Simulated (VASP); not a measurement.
# TiSb2 (I4/mcm) in VASP: further runs, part 2 of 2

VASP 6.6.1.

**5. Relaxation of cell and atoms, PBEsol, target pressure 1 GPa, at which the enthalpy is minimised**

The input, INCAR:

```
  PREC = Accurate
  ENCUT = 600
  EDIFF = 1E-6
  ISMEAR = 0
  SIGMA = 0.1
  LREAL = F
  LASPH = T
  NELM = 80
  ALGO = Normal
  ISIF = 3
  LWAVE = F
  LCHARG = F
  GGA = PS
  IBRION = 2
  NSW = 70
  EDIFFG = -0.008
  PSTRESS = 10.0
```

The input, KPOINTS:

```
regular mesh
0
Gamma
  8 8 8
```

The input, POSCAR:

```
TiSb2
1.0
   -3.3066268491      3.3066268491      2.8476451221
    3.3066268491     -3.3066268491      2.8476451221
    3.3066268491      3.3066268491     -2.8476451221
Ti Sb
2 4
Direct
    0.2500000000      0.2500000000      0.0000000000
    0.7500000000      0.7500000000      0.0000000000
    0.6530026771      0.1530026771      0.8060053543
    0.1530026771      0.3469973229      0.5000000000
    0.3469973229      0.8469973229      0.1939946457
    0.8469973229      0.6530026771      0.5000000000
```

Potentials or basis: VASP PAW PBE potentials, release 64 (Ti_sv, Sb).

Command:

```
$ cat potpaw_PBE.64/Ti_sv/POTCAR potpaw_PBE.64/Sb/POTCAR > POTCAR
$ mpirun -np 1 vasp_std > vasp.out
```

OUTCAR:

```text
PREC = Accurate
   ENCUT = 600
   EDIFF = 1E-6
   ISMEAR = 0
   LREAL = F
   LASPH = T
   NELM = 80
   ISIF = 3
   GGA = PS
   IBRION = 2
   NSW = 70
   EDIFFG = -0.008
   PSTRESS = 10.0

 ion  position               nearest neighbor table
   1  0.250  0.250  0.000-   2 2.85   2 2.85   5 2.88   3 2.88   3 2.88   5 2.88   4 2.88   6 2.88
                             4 2.88   6 2.88
   2  0.750  0.750  0.000-   1 2.85   1 2.85   5 2.88   3 2.88   3 2.88   5 2.88   6 2.88   4 2.88
                             4 2.88   6 2.88
   3  0.653  0.153  0.806-   5 2.86   2 2.88   1 2.88   2 2.88   1 2.88   5 3.38   5 3.38   4 3.49
                             6 3.49   6 3.49   4 3.49   4 3.55   6 3.55   6 3.55   4 3.55
   4  0.153  0.347  0.500-   6 2.86   1 2.88   2 2.88   1 2.88   2 2.88   6 3.38   6 3.38   3 3.49
                             5 3.49   3 3.49   5 3.49   3 3.55   5 3.55   5 3.55   3 3.55
   5  0.347  0.847  0.194-   3 2.86   1 2.88   2 2.88   1 2.88   2 2.88   3 3.38   3 3.38   6 3.49
                             4 3.49   6 3.49   4 3.49   6 3.55   4 3.55   6 3.55   4 3.55
   6  0.847  0.653  0.500-   4 2.86   2 2.88   1 2.88   2 2.88   1 2.88   4 3.38   4 3.38   3 3.49
                             5 3.49   3 3.49   5 3.49   3 3.55   5 3.55   3 3.55   5 3.55

  LATTYP: Found a body centered tetragonal cell.
 ALAT       =     6.6132536982
 C/A-ratio  =     0.8611933708

  Lattice vectors:

 A1 = (  -3.3066268491,   3.3066268491,   2.8476451221)
 A2 = (   3.3066268491,  -3.3066268491,   2.8476451221)
 A3 = (   3.3066268491,   3.3066268491,  -2.8476451221)

Analysis of symmetry for initial positions (statically):
=====================================================================
 Subroutine PRICEL returns:
 Original cell was already a primitive cell.

 Routine SETGRP: Setting up the symmetry group for a
 body centered tetragonal supercell.

 Subroutine GETGRP returns: Found 16 space group operations
 (whereof  8 operations were pure point group operations)
 out of a pool of 16 trial point group operations.

The static configuration has the point symmetry C_4h.
 The point group associated with its full space group is D_4h.

Analysis of symmetry for dynamics (positions and initial velocities):
=====================================================================
[... 150 lines left out ...]
 conjugate gradient relaxation of ions
 non-spin polarized calculation
 Gauss-broadening in eV      SIGMA  =   0.10
  energy-cutoff  :      600.00
  volume of cell :      124.54
 maximum number of plane-waves:      4208
 NGX is ok and might be reduce to    48
   NGX = 21   NGY = 21   NGZ = 21

--------------------------------------- Ionic step        1  -------------------------------------------

 number of electron      44.0000006 magnetization

 Free energy of the ion-electron system (eV)
  ---------------------------------------------------
  ext. energy  EPLUGINS =         0.00000000
  ---------------------------------------------------
  free energy    TOTEN  =       -37.73561926 eV

  energy without entropy =      -37.72791687  energy(sigma->0) =      -37.73176807

------------------------ aborting loop because EDIFF is reached ----------------------------------------

  FORCE on cell =-STRESS in cart. coord.  units (eV):
  Direction    XX          YY          ZZ          XY          YZ          ZX
  --------------------------------------------------------------------------------------
  -------------------------------------------------------------------------------------
  Total        0.9391683      0.9391683      0.7389597      0.0000000      0.0000000      0.0000000
  in kB       12.0819712     12.0819712      9.5063786      0.0000000      0.0000000      0.0000000
  external PRESSURE =       1.2234403 kB  Pullay stress =      10.0000000 kB
[... 113 lines left out ...]
--------------------------------------- Ionic step        4  -------------------------------------------

 number of electron      44.0000006 magnetization

 Free energy of the ion-electron system (eV)
  ---------------------------------------------------
  ext. energy  EPLUGINS =         0.00000000
  ---------------------------------------------------
  free energy    TOTEN  =       -37.73662887 eV

  energy without entropy =      -37.72878669  energy(sigma->0) =      -37.73270778

 E-fermi :  10.0650     XC(G=0): -11.2321

 val. band max:        9.9130887378   @ k =  -0.2500  -0.2500   0.2500
 cond. band min:      10.0714206159   @ k =   0.3750   0.2500   0.1250
 fundamental gap:      0.1583318781
 Fermi energy:        10.0650330881

 k-point     1 :       0.0000    0.0000    0.0000
  band No.  band energies     occupation
      1     -46.6507      2.00000
      2     -46.5958      2.00000
      3     -23.1911      2.00000
      4     -23.0891      2.00000
      5     -23.0891      2.00000
      6     -23.0356      2.00000
[... 685 lines left out ...]
     25      11.5621      0.00000
     26      11.5621      0.00000

 [... further k-points ...]

------------------------ aborting loop because EDIFF is reached ----------------------------------------

  FORCE on cell =-STRESS in cart. coord.  units (eV):
  Direction    XX          YY          ZZ          XY          YZ          ZX
  --------------------------------------------------------------------------------------
  -------------------------------------------------------------------------------------
  Total        0.7809705      0.7809705      0.7725292      0.0000000      0.0000000      0.0000000
  in kB       10.0371515     10.0371515      9.9286632      0.0000000      0.0000000      0.0000000
  external PRESSURE =       0.0009888 kB  Pullay stress =      10.0000000 kB
[... 25 lines left out ...]
  energy  without entropy=      -37.7287866926  energy(sigma->0) =      -37.73270778

  enthalpy is  TOTEN    =       -36.9585490558 eV   P V=        0.7780798151

 reached required accuracy - stopping structural energy minimisation
```

Wall time 9.1 min (1 thread of Intel Xeon Platinum 8559C (Emerald Rapids), shared host); peak memory 0.46 GiB.

What came out:

```
Free energy                                                : -37.7366 eV
Relaxed volume                                             : 20.78 Å³/atom
Relaxed cell                                               : a = 5.478 Å, b = 5.478 Å, c = 5.478 Å, α = 105.65°, β = 105.65°, γ = 117.43°
Space group after relaxing (to 0.1 Å)                      : I4/mcm (No. 140)
Energy change on relaxing (the run minimises the enthalpy) : -0.2 meV/atom
Ionic steps                                                : 4
Pressure after relaxing                                    : 1.0 GPa
Band gap on the k mesh                                     : zero (bands 22 and 23 overlap by 0.58 eV)
```

Step by step:
| step | energy change (eV) | largest force (eV/Å) | pressure (GPa) | volume (Å³) |
| --- | --- | --- | --- | --- |
| 1 | 0.0000 | 0.0233 | 1.12 | 124.54 |
| 2 | -0.0020 | 0.0038 | 0.87 | 124.83 |
| 3 | -0.0015 | 0.0086 | 0.93 | 124.76 |
| 4 | -0.0010 | 0.0002 | 1.00 | 124.66 |

Final structure:
```
CELL_PARAMETERS angstrom
-3.31001 3.31001 2.84457
3.31001 -3.31001 2.84457
3.31001 3.31001 -2.84457
ATOMIC_POSITIONS crystal
Ti 0.25000 0.25000 0.00000
Ti 0.75000 0.75000 0.00000
Sb 0.65316 0.15316 0.80632
Sb 0.15316 0.34684 0.50000
Sb 0.34684 0.84684 0.19368
Sb 0.84684 0.65316 0.50000
```

Caveat: the cell is relaxed towards a set pressure, so the run minimises the enthalpy, not the energy; the PAW data sets were made with another functional, which shifts forces and pressure a little; spin-orbit coupling is left out, which moves the levels of the heavy elements.

**6. Relaxation of cell and atoms, PBEsol, target pressure -1 GPa, at which the enthalpy is minimised**

The input, INCAR:

```
SYSTEM = TiSb2
PREC = Accurate
ENCUT = 600
EDIFF = 1E-6
ISMEAR = 0
SIGMA = 0.1
LREAL = .FALSE.
LASPH = .TRUE.
NELM = 60
ALGO = Normal
ISIF = 3
LWAVE = .FALSE.
LCHARG = .FALSE.
GGA = PS
IBRION = 2
NSW = 70
EDIFFG = -0.008
PSTRESS = -10.0
```

The input, KPOINTS:

```
Automatic mesh
0
G
  8 8 8
  0 0 0
```

POSCAR: that of step 5 with these lines changed.

```diff
@@ -2,5 +2,5 @@
 1.0
-   -3.3066268491      3.3066268491      2.8476451221
-    3.3066268491     -3.3066268491      2.8476451221
-    3.3066268491      3.3066268491     -2.8476451221
+   -3.3283095530      3.3283095530      2.8663181230
+    3.3283095530     -3.3283095530      2.8663181230
+    3.3283095530      3.3283095530     -2.8663181230
 Ti Sb
```

Potentials or basis: VASP PAW PBE potentials, release 64 (Ti_sv, Sb).

Command:

```
$ cat potpaw_PBE.64/Ti_sv/POTCAR potpaw_PBE.64/Sb/POTCAR > POTCAR
$ mpirun -np 1 vasp_std > vasp.out
```

Run time: 7.1 min. Hardware: 1 thread of Intel Xeon Platinum 8559C (Emerald Rapids), shared host; peak memory 0.48 GiB.

Results (log left out):

* Free energy: -37.7367 eV
* Relaxed volume: 21.20 Å³/atom
* Relaxed cell: a = 5.514 Å, b = 5.514 Å, c = 5.514 Å, α = 105.70°, β = 105.70°, γ = 117.32°
* Space group after relaxing (to 0.1 Å): I4/mcm (No. 140)
* Energy change on relaxing (the run minimises the enthalpy): +0.2 meV/atom
* Ionic steps: 3
* Pressure after relaxing: -1.0 GPa
* Band gap on the k mesh: zero (bands 22 and 23 overlap by 0.57 eV)

Forces on the atoms (eV/Å):
```
Ti   0.000  0.000  0.000
Ti   0.000  0.000  0.000
Sb   0.002  0.002  0.000
Sb  -0.002  0.002  0.000
Sb  -0.002 -0.002  0.000
Sb   0.002 -0.002  0.000
```

Step by step:
| step | energy change (eV) | largest force (eV/Å) | pressure (GPa) | volume (Å³) |
| --- | --- | --- | --- | --- |
| 1 | 0.0000 | 0.0061 | -0.86 | 127.01 |
| 2 | 0.0020 | 0.0001 | -1.10 | 127.34 |
| 3 | 0.0012 | 0.0022 | -1.01 | 127.21 |

Final structure:
```xyz
6
Lattice="-3.3301 3.3301 2.8679 3.3301 -3.3301 2.8679 3.3301 3.3301 -2.8679" Properties=species:S:1:pos:R:3 pbc="T T T"
Ti    0.0000    0.0000    1.4339
Ti    0.0000    0.0000    4.3019
Sb    1.0191    4.3492    0.0000
Sb    2.3109    1.0191    0.0000
Sb    2.3109   -1.0191    2.8679
Sb    1.0191    2.3109    2.8679
```

Levels at points of the mesh, in eV from the Fermi level:
```
           k point  band 18  band 19  band 20  band 21  band 22  band 23  band 24  band 25  band 26
(0.00, 0.00, 0.00)    -3.08    -3.08    -2.47    -1.70    -0.92     0.35     0.79     1.42     1.42
(0.50, 0.00, 0.00)    -1.99    -1.26    -1.26    -0.59    -0.59     0.48     0.48     0.97     0.97
(0.50, 0.50, 0.00)    -2.69    -2.48    -1.94    -0.76    -0.67     0.29     0.67     1.07     1.84
(0.50, 0.50, 0.50)    -2.07    -0.67    -0.57    -0.53     0.58     0.58     0.64     0.76     1.96
```

Caveat: the cell is relaxed towards a set pressure, so the run minimises the enthalpy, not the energy; the PAW data sets were made with another functional, which shifts forces and pressure a little; spin-orbit coupling is left out, which moves the levels of the heavy elements.

**7. Overview**

```csv
task,cell,k mesh,cutoff (eV),gap on the mesh (eV),pressure (GPa),largest force (eV/Å)
single point,"a = 6.834, b = 6.834, c = 5.885 Å, 12 atoms, atomic positions A",6 × 6 × 6,520,none,-7.2,0.01
single point,"a = 6.701, b = 6.701, c = 5.771 Å, 12 atoms, atomic positions B",6 × 6 × 6,520,none,-2.7,0.02
single point,"a = 6.768, b = 6.768, c = 5.828 Å, 12 atoms, atomic positions C",6 × 6 × 6,520,none,-5.1,0.01
relaxation of cell and atoms,"relaxed to 1 GPa from a = 5.475 Å, angles 105.7, 105.7, 117.3°, 6 atoms, atomic positions D",8 × 8 × 8,600,none,1.0,-
relaxation of cell and atoms,"relaxed to -1 GPa from a = 5.511 Å, angles 105.7, 105.7, 117.3°, 6 atoms, atomic positions D",8 × 8 × 8,600,none,-1.0,-
```

Alike in all rows: level PBEsol; potentials or basis VASP PAW PBE potentials, release 64 (Ti_sv, Sb); no spin polarisation; smearing gaussian 0.1 eV.

Caveats: the PAW data sets were made with another functional, which shifts forces and pressure a little; spin-orbit coupling is left out, which moves the levels of the heavy elements; the cell stands under tension (at least some runs); the cell is relaxed towards a set pressure, so the run minimises the enthalpy, not the energy (at least some runs).

Total energies depend on the potentials used, so only differences within one code and one set of settings carry meaning.

The gap in the log of VASP goes by the Fermi energy; the results here count the filled bands.